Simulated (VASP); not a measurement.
# IrRh3 (Pm-3m) in VASP: notebook, part 2 of 2

VASP 6.6.1.

## (3) Single point, PBEsol+D3(BJ)

This run uses another cell than the first one, of 13.35 Å³/atom, 1.021 times its volume.

File INCAR:

```
SYSTEM = IrRh3
ALGO = Normal
EDIFF = 1E-6
ENCUT = 520
GGA = PS
ISIF = 2
ISMEAR = 1
IVDW = 12
LASPH = .TRUE.
LCHARG = .FALSE.
LREAL = .FALSE.
LWAVE = .FALSE.
NBANDS = 35
NELM = 60
PREC = Accurate
SIGMA = 0.1
```

File KPOINTS:

```
k-points
0
G
  6 6 6
  0 0 0
```

File POSCAR:

```
IrRh3
1.0
    3.7654720703      0.0000000000      0.0000000000
    0.0000000000      3.7654720703      0.0000000000
    0.0000000000      0.0000000000      3.7654720703
Ir Rh
1 3
Direct
    0.0000000000      0.0000000000      0.0000000000
    0.0000000000      0.5000000000      0.5000000000
    0.5000000000      0.0000000000      0.5000000000
    0.5000000000      0.5000000000      0.0000000000
```

Potentials or basis: VASP PAW PBE potentials, release 64 (Ir, Rh_pv).

Started as:

```sh
> cat potpaw_PBE.64/Ir/POTCAR potpaw_PBE.64/Rh_pv/POTCAR > POTCAR
> mpirun -np 1 vasp_std > vasp.out
```

OUTCAR:

```text
SYSTEM = IrRh3
   EDIFF = 1E-6
   ENCUT = 520
   GGA = PS
   ISIF = 2
   ISMEAR = 1
   IVDW = 12
   LASPH = .TRUE.
   LREAL = .FALSE.
   NELM = 60
   PREC = Accurate
 IVDW          = 12

 ion  position               nearest neighbor table
   1  0.000  0.000  0.000-   2 2.66   3 2.66   4 2.66   2 2.66   3 2.66   2 2.66   4 2.66   2 2.66
                             3 2.66   4 2.66   3 2.66   4 2.66
   2  0.000  0.500  0.500-   1 2.66   3 2.66   4 2.66   1 2.66   4 2.66   1 2.66   3 2.66   1 2.66
                             3 2.66   4 2.66   4 2.66   3 2.66
   3  0.500  0.000  0.500-   1 2.66   2 2.66   4 2.66   1 2.66   4 2.66   2 2.66   4 2.66   4 2.66
                             1 2.66   2 2.66   1 2.66   2 2.66
   4  0.500  0.500  0.000-   1 2.66   2 2.66   3 2.66   2 2.66   3 2.66   1 2.66   3 2.66   3 2.66
                             1 2.66   2 2.66   2 2.66   1 2.66

  LATTYP: Found a simple cubic cell.
 ALAT       =     3.7654720703

  Lattice vectors:

 A1 = (   3.7654720703,   0.0000000000,   0.0000000000)
 A2 = (   0.0000000000,   3.7654720703,   0.0000000000)
 A3 = (   0.0000000000,   0.0000000000,   3.7654720703)

Analysis of symmetry for initial positions (statically):
=====================================================================
 Subroutine PRICEL returns:
 Original cell was already a primitive cell.

 Routine SETGRP: Setting up the symmetry group for a
 simple cubic supercell.

 Subroutine GETGRP returns: Found 48 space group operations
 (whereof 48 operations were pure point group operations)
 out of a pool of 48 trial point group operations.

The static configuration has the point symmetry O_h .

Analysis of symmetry for dynamics (positions and initial velocities):
=====================================================================
 Subroutine PRICEL returns:
 Original cell was already a primitive cell.

 Routine SETGRP: Setting up the symmetry group for a
 simple cubic supercell.

[... 121 lines left out ...]
   IMIX   =      4    mixing-type and parameters
     AMIX     =   0.40;   BMIX     =  1.00
     AMIX_MAG =   1.60;   BMIX_MAG =  1.00
  volume/ion in A,a.u.               =      13.35        90.07
  Fermi-wavevector in a.u.,A,eV,Ry     =   1.643312  3.105409 36.742177  2.700474
  Thomas-Fermi vector in A             =   2.733467
   LORBIT       =      0    0 simple, 1 ext, 2 COOP (PROOUT), +10 PAW based schemes
   GGA     = PS    functional components
   LHFCALC =     F    Hartree Fock is set to
   AEXX    =    0.0000 exact exchange contribution
   IVDW    =    12    specifies the selected vdW correction
   LEPSILON=     F    determine dielectric tensor
   LRPA    =     F    only Hartree local field effects (RPA)
 non-spin polarized calculation
 Methfessel and Paxton  Order N= 1 SIGMA  =   0.10
  energy-cutoff  :      520.00
  volume of cell :       53.39
 maximum number of plane-waves:      1472
   NGX = 15   NGY = 15   NGZ = 15

 number of electron      54.0000019 magnetization

 Free energy of the ion-electron system (eV)
  ---------------------------------------------------
  ext. energy  EPLUGINS =         0.00000000
  ---------------------------------------------------
  free energy    TOTEN  =       -34.30618994 eV

  energy without entropy =      -34.30229953  energy(sigma->0) =      -34.30489314

 E-fermi :  12.0476     XC(G=0): -14.4254

 val. band max:       12.0473926632   @ k =   0.5000   0.1667   0.1667
 cond. band min:      12.0559195179   @ k =   0.5000   0.3333   0.1667
 fundamental gap:      0.0085268547
 Fermi energy:        12.0475941823

 k-point     1 :       0.0000    0.0000    0.0000
  band No.  band energies     occupation
      1     -35.1443      2.00000
      2     -35.1443      2.00000
      3     -35.1443      2.00000
      4     -34.8235      2.00000
      5     -34.8235      2.00000
      6     -34.8235      2.00000
[... 749 lines left out ...]
     34      19.0072      0.00000
     35      21.3034      0.00000

------------------------ aborting loop because EDIFF is reached ----------------------------------------

 Edisp (eV)   -2.63322

 E8    (eV) :    -1.7859

  FORCE on cell =-STRESS in cart. coord.  units (eV):
  Direction    XX          YY          ZZ          XY          YZ          ZX
  --------------------------------------------------------------------------------------
  -------------------------------------------------------------------------------------
  Total      -0.34459    -0.34459    -0.34459    -0.00000    -0.00000     0.00000
  in kB     -10.34096   -10.34096   -10.34096    -0.00000    -0.00000     0.00000
  external pressure =      -10.34 kB  Pullay stress =        0.00 kB

 VOLUME and BASIS-vectors are now :
 -----------------------------------------------------------------------------
  energy-cutoff  :      520.00
  volume of cell :       53.39
      direct lattice vectors                 reciprocal lattice vectors
     3.765472070  0.000000000  0.000000000     0.265570951  0.000000000  0.000000000
     0.000000000  3.765472070  0.000000000     0.000000000  0.265570951  0.000000000
     0.000000000  0.000000000  3.765472070     0.000000000  0.000000000  0.265570951

 POSITION                                       TOTAL-FORCE (eV/Angst)
 -----------------------------------------------------------------------------------
      0.00000      0.00000      0.00000         0.000000      0.000000      0.000000
      0.00000      1.88274      1.88274         0.000000      0.000000      0.000000
      1.88274      0.00000      1.88274         0.000000      0.000000      0.000000
      1.88274      1.88274      0.00000         0.000000      0.000000      0.000000
 -----------------------------------------------------------------------------------
    total drift:                                0.000000      0.000000      0.000000

  FREE ENERGIE OF THE ION-ELECTRON SYSTEM (eV)
  ---------------------------------------------------
  free  energy   TOTEN  =       -36.9394051503 eV

  energy  without entropy=      -36.9355147416  energy(sigma->0) =      -36.93810835
```

Run time: 18 s. Hardware: 1 thread of Intel Xeon Platinum 8488C (Sapphire Rapids), shared host; peak memory 0.18 GiB.

Results:

```
Free energy                : -36.9394 eV
Pressure                   : -1.0 GPa
Band gap on the k mesh     : none (metal or under the smearing width)
Dispersion energy per atom : -0.658 eV
```

Levels at points of the mesh, in eV from the Fermi level:
| k point | band 25 | band 26 | band 27 | band 28 | band 29 | band 30 |
| --- | --- | --- | --- | --- | --- | --- |
| (0.00, 0.00, 0.00) | 0.88 | 0.88 | 0.88 | 1.46 | 1.46 | 1.46 |
| (0.50, 0.00, 0.00) | -1.58 | -1.51 | -1.36 | -0.46 | -0.12 | 0.88 |
| (0.50, 0.50, 0.00) | -2.05 | -1.43 | -1.34 | -1.13 | -1.13 | 2.84 |
| (0.50, 0.50, 0.50) | 0.43 | 0.43 | 0.43 | 0.43 | 0.81 | 0.81 |

Caveat: three body term missing; the PAW data sets were made with another functional, which shifts forces and pressure a little; pairwise dispersion overbinds metals, which lowers pressure and volume. The run has no spin-orbit coupling, so splittings on Ir are missing.

## (4) Single point, PBEsol+D3(BJ)

This run uses another cell than the first one, of 13.63 Å³/atom, 1.043 times its volume.

File INCAR:

```
PREC = Accurate
ENCUT = 520
EDIFF = 1E-7
ISMEAR = 1
SIGMA = 0.1
LREAL = False
LASPH = True
NELM = 100
ALGO = Normal
ISIF = 2
LWAVE = False
LCHARG = False
GGA = PS
IVDW = 12
NBANDS = 35
```

File KPOINTS:

```
Automatic mesh
0
Gamma
  6 6 6
```

File POSCAR:

```
IrRh3
1.0
    3.7914416638      0.0000000000      0.0000000000
    0.0000000000      3.7914416638      0.0000000000
    0.0000000000      0.0000000000      3.7914416638
Ir Rh
1 3
Direct
    0.0000000000      0.0000000000      0.0000000000
    0.0000000000      0.5000000000      0.5000000000
    0.5000000000      0.0000000000      0.5000000000
    0.5000000000      0.5000000000      0.0000000000
```

Started as:

```sh
> cat potpaw_PBE.64/Ir/POTCAR potpaw_PBE.64/Rh_pv/POTCAR > POTCAR
> mpirun -np 1 vasp_std > vasp.out
```

Run time: 21 s. Hardware: 1 thread of Intel Xeon Platinum 8488C (Sapphire Rapids), shared host; peak memory 0.18 GiB.

The run converged. Its results:

| Property | Result |
| --- | --- |
| Free energy | -36.9094 eV |
| Pressure | -7.7 GPa |
| Band gap on the k mesh | none (metal or under the smearing width) |
| Dispersion energy per atom | -0.645 eV |

Levels at points of the mesh, in eV from the Fermi level:
```tsv
k point	band 25	band 26	band 27	band 28	band 29	band 30
(0.00, 0.00, 0.00)	0.84	0.84	0.84	1.41	1.41	1.41
(0.50, 0.00, 0.00)	-1.53	-1.45	-1.31	-0.44	-0.12	0.85
(0.50, 0.50, 0.00)	-1.98	-1.38	-1.29	-1.09	-1.09	2.75
(0.50, 0.50, 0.50)	0.41	0.41	0.41	0.46	0.78	0.78
```

Caveat: three body term missing; the PAW data sets were made with another functional, which shifts forces and pressure a little; pairwise dispersion overbinds metals, which lowers pressure and volume.

## (5) Summary

```tsv
cell	gap on the mesh (eV)	pressure (GPa)
Pm-3m, 13.07 Å³/atom	none	6.5
Pm-3m, 13.35 Å³/atom	none	-1.0
Pm-3m, 13.63 Å³/atom	none	-7.7
```

Alike in all rows: task single point; level PBEsol+D3(BJ); potentials or basis VASP PAW PBE potentials, release 64 (Ir, Rh_pv); no spin polarisation; k mesh 6 × 6 × 6; cutoff (eV) 520; smearing methfessel-paxton 0.1 eV.

Every run on the cell as given and a fine mesh finds a metal.

Caveats: three body term missing; the PAW data sets were made with another functional, which shifts forces and pressure a little; pairwise dispersion overbinds metals, which lowers pressure and volume.

Total energies depend on the potentials used, so only differences within one code and one set of settings carry meaning.
